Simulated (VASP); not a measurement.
Input of a VASP 6.6.1 run:

File INCAR:

```
ALGO = Normal ; DIPOL = 0.5 0.5 0.500
EDIFF = 1E-6 ; EDIFFG = -0.03
ENCUT = 520 ; GGA = PE
IBRION = 2 ; IDIPOL = 3
ISIF = 2 ; ISMEAR = 0
LASPH = T ; LCHARG = F
LDIPOL = T ; LREAL = F
LWAVE = F ; NELM = 80
NSW = 90 ; PREC = Accurate
SIGMA = 0.1
```

KPOINTS

```
k-points
0
Gamma
  12 12 1
```

The input POSCAR:

```
Ru
1.0
    2.7200250913      0.0000000000      0.0000000000
   -1.3600125457      2.3556108280      0.0000000000
    0.0000000000      0.0000000000     21.2967694969
Ru
3
Selective dynamics
Direct
    0.3333333333      0.6666666667      0.3991215664  F F F
    0.6666666667      0.3333333333      0.5000000000  T T T
    0.3333333333      0.6666666667      0.6008784336  T T T
```

Potentials or basis: VASP PAW PBE potentials, release 64 (Ru_pv).

The run is started by

```console
$ cat potpaw_PBE.64/Ru_pv/POTCAR > POTCAR
$ mpirun -np 1 vasp_std > vasp.out
```

Question: What does it give for the band gap on the k mesh?

Answer: Zero (band 21 reaches 1.58 eV, above the bottom of band 22 at -0.54 eV).

Question: What does it give for the energy gained by relaxing?

Answer: 24.2 meV/atom.

Step by step:
```
step  energy change (eV)  largest force on free atoms (eV/Å)  pressure (GPa)
   1              0.0000                              0.9236           -4.48
   2             -0.0318                              0.4903           -3.84
   3             -0.0425                              0.7597           -3.14
   4             -0.0650                              0.3902           -2.70
   5             -0.0725                              0.0179           -2.21
```

The PBE relaxation behind this (3 atoms in its input) needed 7 min on one MPI rank of AMD EPYC 7571. The host was shared with other jobs.
